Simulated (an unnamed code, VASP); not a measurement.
## GaN in two plane-wave programs

One calculation is typed for both programs; each brings its own data sets. How far apart do they land? The cell is taken from a series of runs on this material, whose earlier steps may have relaxed, scaled, displaced or heated it; both programs get it as it stands.

Main program and level: unnamed code; plane waves, with VASP 6.6.1 beside it; PBE.

## (1) Set-up

It takes space group I-4m2 (No. 119, tetragonal). The conventional cell has a = 3.313 Å, b = 3.313 Å, c = 4.402 Å, α = 90.00°, β = 90.00°, γ = 90.00°. Nearest to N lie 4 Ga at 1.99 Å. Nearest to Ga lie 4 N at 1.99 Å. Farther neighbours and most contacts between anions are not listed.

Coordinates:

```cif
data_structure
_symmetry_space_group_name_H-M 'P 1'
_symmetry_Int_Tables_number 1
_cell_length_a 3.2145
_cell_length_b 3.2145
_cell_length_c 3.3130
_cell_angle_alpha 58.982
_cell_angle_beta 58.982
_cell_angle_gamma 62.037
_cell_volume 24.16
loop_
_atom_site_label
_atom_site_type_symbol
_atom_site_fract_x
_atom_site_fract_y
_atom_site_fract_z
_atom_site_occupancy
N1 N 0.25000 0.25000 0.25000 1
Ga2 Ga 0.00000 0.00000 0.00000 1
```

## (2) VASP: zone-centre phonons, PBE

Second derivatives magnify differences that forces hide, and they need a tight electronic threshold.

Lines of VASP's logs that name or quote its potential files are left out.

File INCAR:

```
SYSTEM = GaN
PREC = Accurate
ENCUT = 600
EDIFF = 1E-08
NELM = 120
ISMEAR = 0
SIGMA = 0.01
LREAL = .FALSE.
ALGO = Normal
GGA = PE
NBANDS = 15
LORBIT = 11
LWAVE = .FALSE.
LCHARG = .FALSE.
ISIF = 2
IBRION = 8
LEPSILON = .TRUE.
LASPH = .TRUE.
GGA_COMPAT = .FALSE.
EFERMI = MIDGAP
KPAR = 2
```

File POSCAR:

```
GaN
1.0
    0.0000000000      2.3426465333      2.2012128536
    2.3426465333      0.0000000000      2.2012128536
    2.3426465333      2.3426465333      0.0000000000
N Ga
1 1
Direct
    0.2500000000      0.2500000000      0.2500000000
    0.0000000000      0.0000000000      0.0000000000
```

File KPOINTS:

```
Automatic mesh
0
Gamma
16 16 16
0 0 0
```

PAW data sets: N and Ga_d (PBE family, release 64).

Run with:

```
$ mpirun -np 2 vasp_std
```

Numbers of over 12 decimals in the logs are rounded to 6 here.

The log of the run:

```text
[banner, memory and clock lines left out]
running    2 mpi-ranks, on    1 nodes
 distrk:  each k-point on    1 cores,    2 groups
 distr:  one band on    1 cores,    1 groups

 POSCAR found type information on POSCAR N Ga
 POSCAR found :  2 types and       2 ions
 LDA part: xc-table for (Slater+PW92), standard interpolation
 POSCAR, INCAR and KPOINTS ok, starting setup
 FFT: planning ... GRIDC
 FFT: planning ... GRID_SOFT
 FFT: planning ... GRID
 WAVECAR not read
 entering main loop
       N       E                     dE             d eps       ncg     rms          rms(c)
DAV:   1     0.914931383874E+02    0.91493E+02   -0.10227E+04 11506   0.230E+03
DAV:   2    -0.671254832337E+01   -0.98206E+02   -0.91368E+02 11996   0.363E+02
DAV:   3    -0.139401880559E+02   -0.72276E+01   -0.71858E+01 11870   0.836E+01
DAV:   4    -0.140418206536E+02   -0.10163E+00   -0.10160E+00 13213   0.108E+01
DAV:   5    -0.140432263942E+02   -0.14057E-02   -0.14057E-02 12467   0.114E+00    0.752E+00
DAV:   6    -0.121300202292E+02    0.19132E+01   -0.52710E+00 15828   0.412E+01    0.269E+00
DAV:   7    -0.121328204147E+02   -0.28002E-02   -0.31529E-01 11380   0.736E+00    0.173E+00
DAV:   8    -0.121297132823E+02    0.31071E-02   -0.73867E-02 11611   0.363E+00    0.857E-01
DAV:   9    -0.121247460223E+02    0.49673E-02   -0.16162E-02 15824   0.286E+00    0.231E-01
DAV:  10    -0.121251663309E+02   -0.42031E-03   -0.14843E-03 11467   0.517E-01    0.118E-01
DAV:  11    -0.121250909619E+02    0.75369E-04   -0.25306E-04 15355   0.283E-01    0.696E-03
DAV:  12    -0.121250968552E+02   -0.58934E-05   -0.27209E-05 12221   0.633E-02    0.518E-03
DAV:  13    -0.121250968178E+02    0.37437E-07   -0.12757E-06 13326   0.117E-02    0.123E-03
DAV:  14    -0.121250967742E+02    0.43614E-07   -0.49150E-08 13268   0.263E-03    0.718E-04
DAV:  15    -0.121250967772E+02   -0.29659E-08   -0.42707E-09  9358   0.646E-04
   1 F= -.12125097E+02 E0= -.12125097E+02  d E =0.000000E+00
 Linear response reoptimize wavefunctions to high precision
DAV:   1    -0.121250967860E+02   -0.88921E-08   -0.62426E-10  8091   0.303E-04
DAV:   2    -0.121250967860E+02    0.81855E-11   -0.10445E-10  6481   0.110E-04
 Linear response G [H, r] |phi>, progress :
  Direction:   1
       N       E                     dE             d eps       ncg     rms
 LRF_COMMUTATOR internal error: the vector H(1)-e(1) S(1) |phi(0)> is not orthog
 onal to |phi(0)> (1.069411076921600E-004,-6.293576770843856E-015)
 LRF_COMMUTATOR internal error: the vector H(1)-e(1) S(1) |phi(0)> is not orthog
 onal to |phi(0)> (1.253678578264170E-004,-3.535366444040733E-015)
 LRF_COMMUTATOR internal error: the vector H(1)-e(1) S(1) |phi(0)> is not orthog
 onal to |phi(0)> (1.439652302345244E-004,6.489253578934040E-014)
 LRF_COMMUTATOR internal error: the vector H(1)-e(1) S(1) |phi(0)> is not orthog
 onal to |phi(0)> (1.302612300222578E-004,-1.224714774039626E-014)
 LRF_COMMUTATOR internal error: the vector H(1)-e(1) S(1) |phi(0)> is not orthog
 onal to |phi(0)> (1.049158859292576E-004,5.384581669432009E-015)
 LRF_COMMUTATOR internal error: the vector H(1)-e(1) S(1) |phi(0)> is not orthog
 onal to |phi(0)> (-1.026620011512769E-004,-1.665334536937735E-015)
 LRF_COMMUTATOR internal error: the vector H(1)-e(1) S(1) |phi(0)> is not orthog
 onal to |phi(0)> (-1.026268444044992E-004,9.159339953157541E-016)
 LRF_COMMUTATOR internal error: the vector H(1)-e(1) S(1) |phi(0)> is not orthog
 onal to |phi(0)> (1.189207484730420E-004,-1.597680321374639E-014)
 LRF_COMMUTATOR internal error: the vector H(1)-e(1) S(1) |phi(0)> is not orthog
 onal to |phi(0)> (-1.010283603812279E-004,8.507083926190262E-015)
 LRF_COMMUTATOR internal error: the vector H(1)-e(1) S(1) |phi(0)> is not orthog
 onal to |phi(0)> (-1.009334586996105E-004,3.747002708109903E-016)
 LRF_COMMUTATOR internal error: the vector H(1)-e(1) S(1) |phi(0)> is not orthog
 onal to |phi(0)> (-1.123805179873080E-004,4.399258735077183E-015)
 LRF_COMMUTATOR internal error: the vector H(1)-e(1) S(1) |phi(0)> is not orthog
 onal to |phi(0)> (1.480419499412071E-004,1.172673069760322E-014)
 LRF_COMMUTATOR internal error: the vector H(1)-e(1) S(1) |phi(0)> is not orthog
 onal to |phi(0)> (1.581923580502298E-004,4.635181127810029E-015)
 LRF_COMMUTATOR internal error: the vector H(1)-e(1) S(1) |phi(0)> is not orthog
 onal to |phi(0)> (1.204800858800245E-004,3.233524559220768E-015)
 LRF_COMMUTATOR internal error: the vector H(1)-e(1) S(1) |phi(0)> is not orthog
 onal to |phi(0)> (-1.028799451028191E-004,-1.090794121694216E-014)
 LRF_COMMUTATOR internal error: the vector H(1)-e(1) S(1) |phi(0)> is not orthog
 onal to |phi(0)> (1.271474185945851E-004,1.886728620559275E-014)
 LRF_COMMUTATOR internal error: the vector H(1)-e(1) S(1) |phi(0)> is not orthog
 onal to |phi(0)> (1.131602816848779E-004,-1.332267629550188E-015)
RMM:   1    -0.428614212164E+02   -0.42861E+02    0.41958E+01 12485   0.260E+02
 LRF_COMMUTATOR internal error: the vector H(1)-e(1) S(1) |phi(0)> is not orthog
[...]
RMM:   2    -0.367530393191E+00   -0.31386E+00   -0.32817E-02 68081   0.154E+00    0.946E-01
RMM:   3    -0.367124825996E+00    0.40557E-03   -0.48974E-03 68035   0.579E-01    0.557E-01
RMM:   4    -0.388042879058E+00   -0.20918E-01   -0.43538E-03 66938   0.593E-01    0.432E-02
[...]
RMM:   8    -0.388181303558E+00    0.10647E-04   -0.49677E-07 37755   0.325E-03    0.270E-04
RMM:   9    -0.388194889443E+00   -0.13586E-04   -0.12217E-07 40482   0.944E-04    0.110E-04
RMM:  10    -0.388194991146E+00   -0.10170E-06   -0.65864E-08 38220   0.385E-04    0.470E-05
RMM:  11    -0.388194583902E+00    0.40724E-06   -0.32670E-08 33274   0.120E-04    0.221E-05
RMM:  12    -0.388194283426E+00    0.30048E-06   -0.13567E-08 23890   0.635E-05    0.366E-06
 change of polarisation eV/A/(eV/A) component  3 :     0.207     0.006     0.716
 dielectric tensor                  component  3 :     1.553     0.047     6.363
 Linear response DOF=           4
 Linear response progress:
  Degree of freedom:   1/  4
       N       E                     dE             d eps       ncg     rms          rms(c)
RMM:   1    -0.234333810265E+00   -0.23433E+00    0.14113E-01 78751   0.378E+00
RMM:   2    -0.229326914594E+00    0.50069E-02   -0.82365E-03 58191   0.101E+00    0.131E-01
RMM:   3    -0.230501703184E+00   -0.11748E-02   -0.12837E-03 64637   0.309E-01    0.667E-02
RMM:   4    -0.231806670590E+00   -0.13050E-02   -0.31273E-04 62609   0.130E-01    0.184E-02
RMM:   5    -0.231941732624E+00   -0.13506E-03   -0.16200E-05 66764   0.393E-02    0.397E-03
RMM:   6    -0.231858009801E+00    0.83723E-04   -0.12797E-06 62708   0.103E-02    0.167E-03
RMM:   7    -0.231834424468E+00    0.23585E-04   -0.10867E-07 66255   0.313E-03    0.823E-05
RMM:   8    -0.231835532842E+00   -0.11084E-05   -0.17909E-08 65081   0.702E-04    0.497E-05
RMM:   9    -0.231835072554E+00    0.46029E-06   -0.75145E-09 65132   0.231E-04    0.656E-06
RMM:  10    -0.231834998815E+00    0.73739E-07   -0.80644E-09 66465   0.790E-05    0.394E-06
RMM:  11    -0.231835042101E+00   -0.43285E-07   -0.10474E-08 66550   0.344E-05    0.633E-07
RMM:  12    -0.231835051219E+00   -0.91185E-08   -0.10263E-08 61794   0.202E-05    0.395E-07
 first order change of Fermi-energy   0.17328E-03
 force on displaced ion       1 direction 1 : -10.482   0.000   0.000
 Born effective charge ion    1 direction 1 :  -2.746   0.000   0.000
 Linear response progress:
  Degree of freedom:   2/  4
       N       E                     dE             d eps       ncg     rms          rms(c)
RMM:   1    -0.234545054448E+00   -0.23455E+00    0.13203E-01 43202   0.371E+00
RMM:   2    -0.229747936264E+00    0.47971E-02   -0.79380E-03 32999   0.982E-01    0.128E-01
RMM:   3    -0.230923958817E+00   -0.11760E-02   -0.11796E-03 36427   0.297E-01    0.659E-02
RMM:   4    -0.232232092358E+00   -0.13081E-02   -0.27853E-04 35232   0.123E-01    0.187E-02
RMM:   5    -0.232384291265E+00   -0.15220E-03   -0.15315E-05 37414   0.380E-02    0.439E-03
RMM:   6    -0.232296003960E+00    0.88287E-04   -0.12041E-06 35244   0.100E-02    0.177E-03
RMM:   7    -0.232271263002E+00    0.24741E-04   -0.10391E-07 37309   0.300E-03    0.714E-05
RMM:   8    -0.232271836655E+00   -0.57365E-06   -0.64680E-09 37049   0.669E-04    0.406E-05
RMM:   9    -0.232271684838E+00    0.15182E-06   -0.92455E-10 37029   0.205E-04    0.118E-05
RMM:  10    -0.232271508921E+00    0.17592E-06   -0.55986E-10 37138   0.737E-05    0.284E-06
RMM:  11    -0.232271522539E+00   -0.13618E-07   -0.58969E-10 37658   0.301E-05    0.118E-06
RMM:  12    -0.232271536746E+00   -0.14207E-07   -0.53130E-10 35019   0.171E-05    0.253E-07
RMM:  13    -0.232271538798E+00   -0.20518E-08   -0.55320E-10 26084   0.127E-05    0.209E-07
 first order change of Fermi-energy   0.14117E-02
 force on displaced ion       1 direction 3 :   0.000   0.000  -9.974
 Born effective charge ion    1 direction 3 :   0.000   0.000  -2.622
 Linear response progress:
  Degree of freedom:   3/  4
       N       E                     dE             d eps       ncg     rms          rms(c)
RMM:   1    -0.161067335051E+00   -0.16107E+00    0.18292E-01 42217   0.854E+00
RMM:   2    -0.159350982458E+00    0.17164E-02   -0.30586E-02 64950   0.163E+00    0.526E-02
RMM:   3    -0.159484550668E+00   -0.13357E-03   -0.23958E-03 65630   0.402E-01    0.326E-02
RMM:   4    -0.159061151242E+00    0.42340E-03   -0.18484E-04 68495   0.123E-01    0.348E-03
RMM:   5    -0.159066531364E+00   -0.53801E-05   -0.15218E-05 71405   0.366E-02    0.217E-03
RMM:   6    -0.159071062100E+00   -0.45307E-05   -0.19671E-06 70120   0.126E-02    0.417E-04
RMM:   7    -0.159071995776E+00   -0.93368E-06   -0.37707E-07 72336   0.436E-03    0.332E-04
RMM:   8    -0.159073870526E+00   -0.18748E-05   -0.11057E-07 69202   0.172E-03    0.482E-05
RMM:   9    -0.159073823398E+00    0.47127E-07   -0.46449E-08 72391   0.635E-04    0.160E-05
RMM:  10    -0.159073857436E+00   -0.34038E-07   -0.53395E-08 71681   0.259E-04    0.302E-06
RMM:  11    -0.159073862042E+00   -0.46062E-08   -0.48973E-08 71316   0.109E-04    0.235E-06
 first order change of Fermi-energy  -0.14148E-04
 force on displaced ion       2 direction 1 : -10.469  -0.000   0.000
 Born effective charge ion    2 direction 1 :   2.746   0.000   0.000
 Linear response progress:
  Degree of freedom:   4/  4
       N       E                     dE             d eps       ncg     rms          rms(c)
RMM:   1    -0.160142010775E+00   -0.16014E+00    0.22525E-01 23776   0.865E+00
RMM:   2    -0.158952320679E+00    0.11897E-02   -0.31095E-02 36381   0.163E+00    0.515E-02
RMM:   3    -0.159053083571E+00   -0.10076E-03   -0.20881E-03 37262   0.381E-01    0.318E-02
RMM:   4    -0.158606422015E+00    0.44666E-03   -0.15775E-04 38517   0.118E-01    0.321E-03
RMM:   5    -0.158612456788E+00   -0.60348E-05   -0.14716E-05 40421   0.363E-02    0.206E-03
RMM:   6    -0.158616928807E+00   -0.44720E-05   -0.18115E-06 39339   0.124E-02    0.350E-04
RMM:   7    -0.158617649670E+00   -0.72086E-06   -0.37093E-07 40998   0.436E-03    0.269E-04
RMM:   8    -0.158618826535E+00   -0.11769E-05   -0.61201E-08 39139   0.169E-03    0.351E-05
RMM:   9    -0.158618873179E+00   -0.46644E-07   -0.23270E-08 40907   0.635E-04    0.141E-05
RMM:  10    -0.158618911179E+00   -0.38000E-07   -0.23475E-09 40008   0.260E-04    0.508E-06
RMM:  11    -0.158618921584E+00   -0.10405E-07   -0.63821E-09 40293   0.112E-04    0.311E-06
RMM:  12    -0.158618910180E+00    0.11404E-07   -0.66649E-09 39901   0.588E-05    0.767E-07
RMM:  13    -0.158618911729E+00   -0.15487E-08   -0.10423E-08 39672   0.350E-05    0.319E-07
 first order change of Fermi-energy   0.16477E-04
 force on displaced ion       2 direction 3 :  -0.000  -0.000  -9.968
 Born effective charge ion    2 direction 3 :   0.000   0.000   2.622
 Born effective charges drift removed
 Linear response finished
```

Hardware: 2 MPI ranks of Intel Xeon Platinum 8488C (Sapphire Rapids), shared host.

From OUTCAR (step 2):

```text
ion  position               nearest neighbor table
   1  0.250  0.250  0.250-   2 1.99   2 1.99   2 1.99   2 1.99
   2  0.000  0.000  0.000-   1 1.99   1 1.99   1 1.99   1 1.99

  LATTYP: Found a body centered tetragonal cell.
 ALAT       =     3.3130024992
 C/A-ratio  =     1.3288325947

 Subroutine GETGRP returns: Found  8 space group operations
 (whereof  8 operations were pure point group operations)

The static configuration has the point symmetry D_2d.

 Found    349 irreducible k-points:

   k-points           NKPTS =    349   k-points in BZ     NKDIM =    349   number of bands    NBANDS=     15

   dimension x,y,z NGX =    28 NGY =   28 NGZ =   28
   dimension x,y,z NGXF=    56 NGYF=   56 NGZF=   56

   ENCUT  =  600.0 eV  44.10 Ry    6.64 a.u.   6.42  6.42  6.62*2*pi/ulx,y,z

   NELECT =      18.0000    total number of electrons

 k-points in reciprocal lattice and weights: Automatic mesh
   0.00000000  0.00000000  0.00000000       0.000
   0.06250000  0.00000000  0.00000000       0.002
   0.12500000  0.00000000  0.00000000       0.002
   0.18750000  0.00000000  0.00000000       0.002
   0.25000000  0.00000000  0.00000000       0.002
   0.31250000  0.00000000  0.00000000       0.002
   0.37500000  0.00000000  0.00000000       0.002
   0.43750000  0.00000000  0.00000000       0.002
   0.50000000  0.00000000  0.00000000       0.001
[...]
-0.31250000  0.18750000  0.50000000       0.001
  -0.25000000  0.25000000  0.50000000       0.000

 average (electrostatic) potential at core
       1 -62.6366       2 -64.1219

  Total       -1.0247605     -1.0247605     -0.0082510      0.0000000      0.0000000      0.0000000
  in kB      -67.9559334    -67.9559334     -0.5471586      0.0000000      0.0000000      0.0000000
  external PRESSURE =     -45.4863418 kB  Pullay stress =       0.0000000 kB

  energy-cutoff  :      600.00
  volume of cell :       24.16
      direct lattice vectors                 reciprocal lattice vectors
     0.000000000  2.342646533  2.201212854    -0.213433821  0.213433821  0.227147502
     2.342646533  0.000000000  2.201212854     0.213433821 -0.213433821  0.227147502
     2.342646533  2.342646533  0.000000000     0.213433821  0.213433821 -0.227147502

 POSITION                                       TOTAL-FORCE (eV/Angst)
 -----------------------------------------------------------------------------------
      1.17132      1.17132      1.10061         0.000000      0.000000      0.000000
      0.00000      0.00000      0.00000        -0.000000     -0.000000     -0.000000
 -----------------------------------------------------------------------------------
    total drift:                                0.000001      0.000001     -0.000002

 MACROSCOPIC STATIC DIELECTRIC TENSOR (including local field effects in DFT)
 ------------------------------------------------------
           6.387382     0.000000     0.000000
          -0.000000     6.387382     0.000000
          -0.000000    -0.000000     6.363496
 ------------------------------------------------------

 PIEZOELECTRIC TENSOR (including local field effects)  for field in x, y, z        (C/m^2)
          XX          YY          ZZ          XY          YZ          ZX
  --------------------------------------------------------------------------------
  x    -0.00000     0.00000     0.00000     0.00000    -1.01346     0.00000
  y     0.00000    -0.00000     0.00000     0.00000     0.00000    -1.01347
  z     0.00000     0.00000     0.00000    -1.09113     0.00000     0.00000

 BORN EFFECTIVE CHARGES (including local field effects) (in |e|, cummulative output)
 ---------------------------------------------------------------------------------
 ion    1
    1    -2.74581     0.00000     0.00000
    2     0.00000    -2.74581     0.00000
    3     0.00000     0.00000    -2.62213
 ion    2
    1     2.74581     0.00000     0.00000
    2     0.00000     2.74581     0.00000
    3     0.00000     0.00000     2.62213

 Eigenvectors and eigenvalues of the dynamical matrix
 ----------------------------------------------------

   1 f  =   14.821465 THz    93.126010 2PiTHz  494.390848 cm-1    61.296625 meV
             X         Y         Z           dx          dy          dz
      1.171323  1.171323  1.100606     0.000000    0.912659    0.000000
      0.000000  0.000000  0.000000     0.000000   -0.408722    0.000000

   2 f  =   14.821465 THz    93.126010 2PiTHz  494.390848 cm-1    61.296625 meV
             X         Y         Z           dx          dy          dz
      1.171323  1.171323  1.100606     0.912659    0.000000    0.000000
      0.000000  0.000000  0.000000    -0.408722    0.000000    0.000000

   3 f  =   14.458319 THz    90.844295 2PiTHz  482.277594 cm-1    59.794774 meV
             X         Y         Z           dx          dy          dz
      1.171323  1.171323  1.100606     0.000000    0.000000    0.912610
      0.000000  0.000000  0.000000     0.000000    0.000000   -0.408832

   4 f/i=    0.001640 THz     0.010303 2PiTHz    0.054697 cm-1     0.006782 meV
             X         Y         Z           dx          dy          dz
      1.171323  1.171323  1.100606     0.000000    0.000000   -0.408832
      0.000000  0.000000  0.000000     0.000000    0.000000   -0.912610

   5 f/i=    0.003470 THz     0.021801 2PiTHz    0.115738 cm-1     0.014350 meV
             X         Y         Z           dx          dy          dz
      1.171323  1.171323  1.100606     0.000000   -0.408722    0.000000
      0.000000  0.000000  0.000000     0.000000   -0.912659    0.000000

   6 f/i=    0.003470 THz     0.021801 2PiTHz    0.115738 cm-1     0.014350 meV
             X         Y         Z           dx          dy          dz
      1.171323  1.171323  1.100606    -0.408722    0.000000    0.000000
      0.000000  0.000000  0.000000    -0.912659    0.000000    0.000000

 MACROSCOPIC STATIC DIELECTRIC TENSOR IONIC CONTRIBUTION
 ------------------------------------------------------
           5.390359     0.000000     0.000000
           0.000000     5.390359     0.000000
           0.000000     0.000000     5.164613
 ------------------------------------------------------

 ELASTIC MODULI CONTR FROM IONIC RELAXATION (kBar)
 Direction    XX          YY          ZZ          XY          YZ          ZX
 --------------------------------------------------------------------------------
 XX           0.0000      0.0000      0.0000      0.0000      0.0000      0.0000
 YY           0.0000      0.0000      0.0000      0.0000      0.0000      0.0000
 ZZ           0.0000      0.0000      0.0000      0.0000      0.0000      0.0000
 XY           0.0000      0.0000      0.0000   -178.5502      0.0000      0.0000
 YZ           0.0000      0.0000      0.0000      0.0000   -191.1685      0.0000
 ZX           0.0000      0.0000      0.0000      0.0000      0.0000   -185.6064
 --------------------------------------------------------------------------------

 PIEZOELECTRIC TENSOR IONIC CONTR  for field in x, y, z        (C/m^2)
          XX          YY          ZZ          XY          YZ          ZX
  --------------------------------------------------------------------------------
  x     0.00000     0.00000     0.00000     0.00000     0.95519     0.00000
  y     0.00000     0.00000     0.00000     0.00000     0.00000     0.94119
  z     0.00000     0.00000     0.00000     0.90359     0.00000     0.00000
```

(Continued in part 2 of 2.)

[Lines on the potential files, build, host, timing and source positions are cut from VASP's logs without a mark.]

[Logs are printed without paths, hosts, clocks, repeated set-up lines and the standing remarks that a program may print on its own settings, such as how far it seeks lower states.]

[Hosts, paths, dates, database ids (printed as entryN), source tags and the programs' standing remarks are cut or masked in the printed files.]

[VASP runs that did not converge can be left out without a line of their own.]
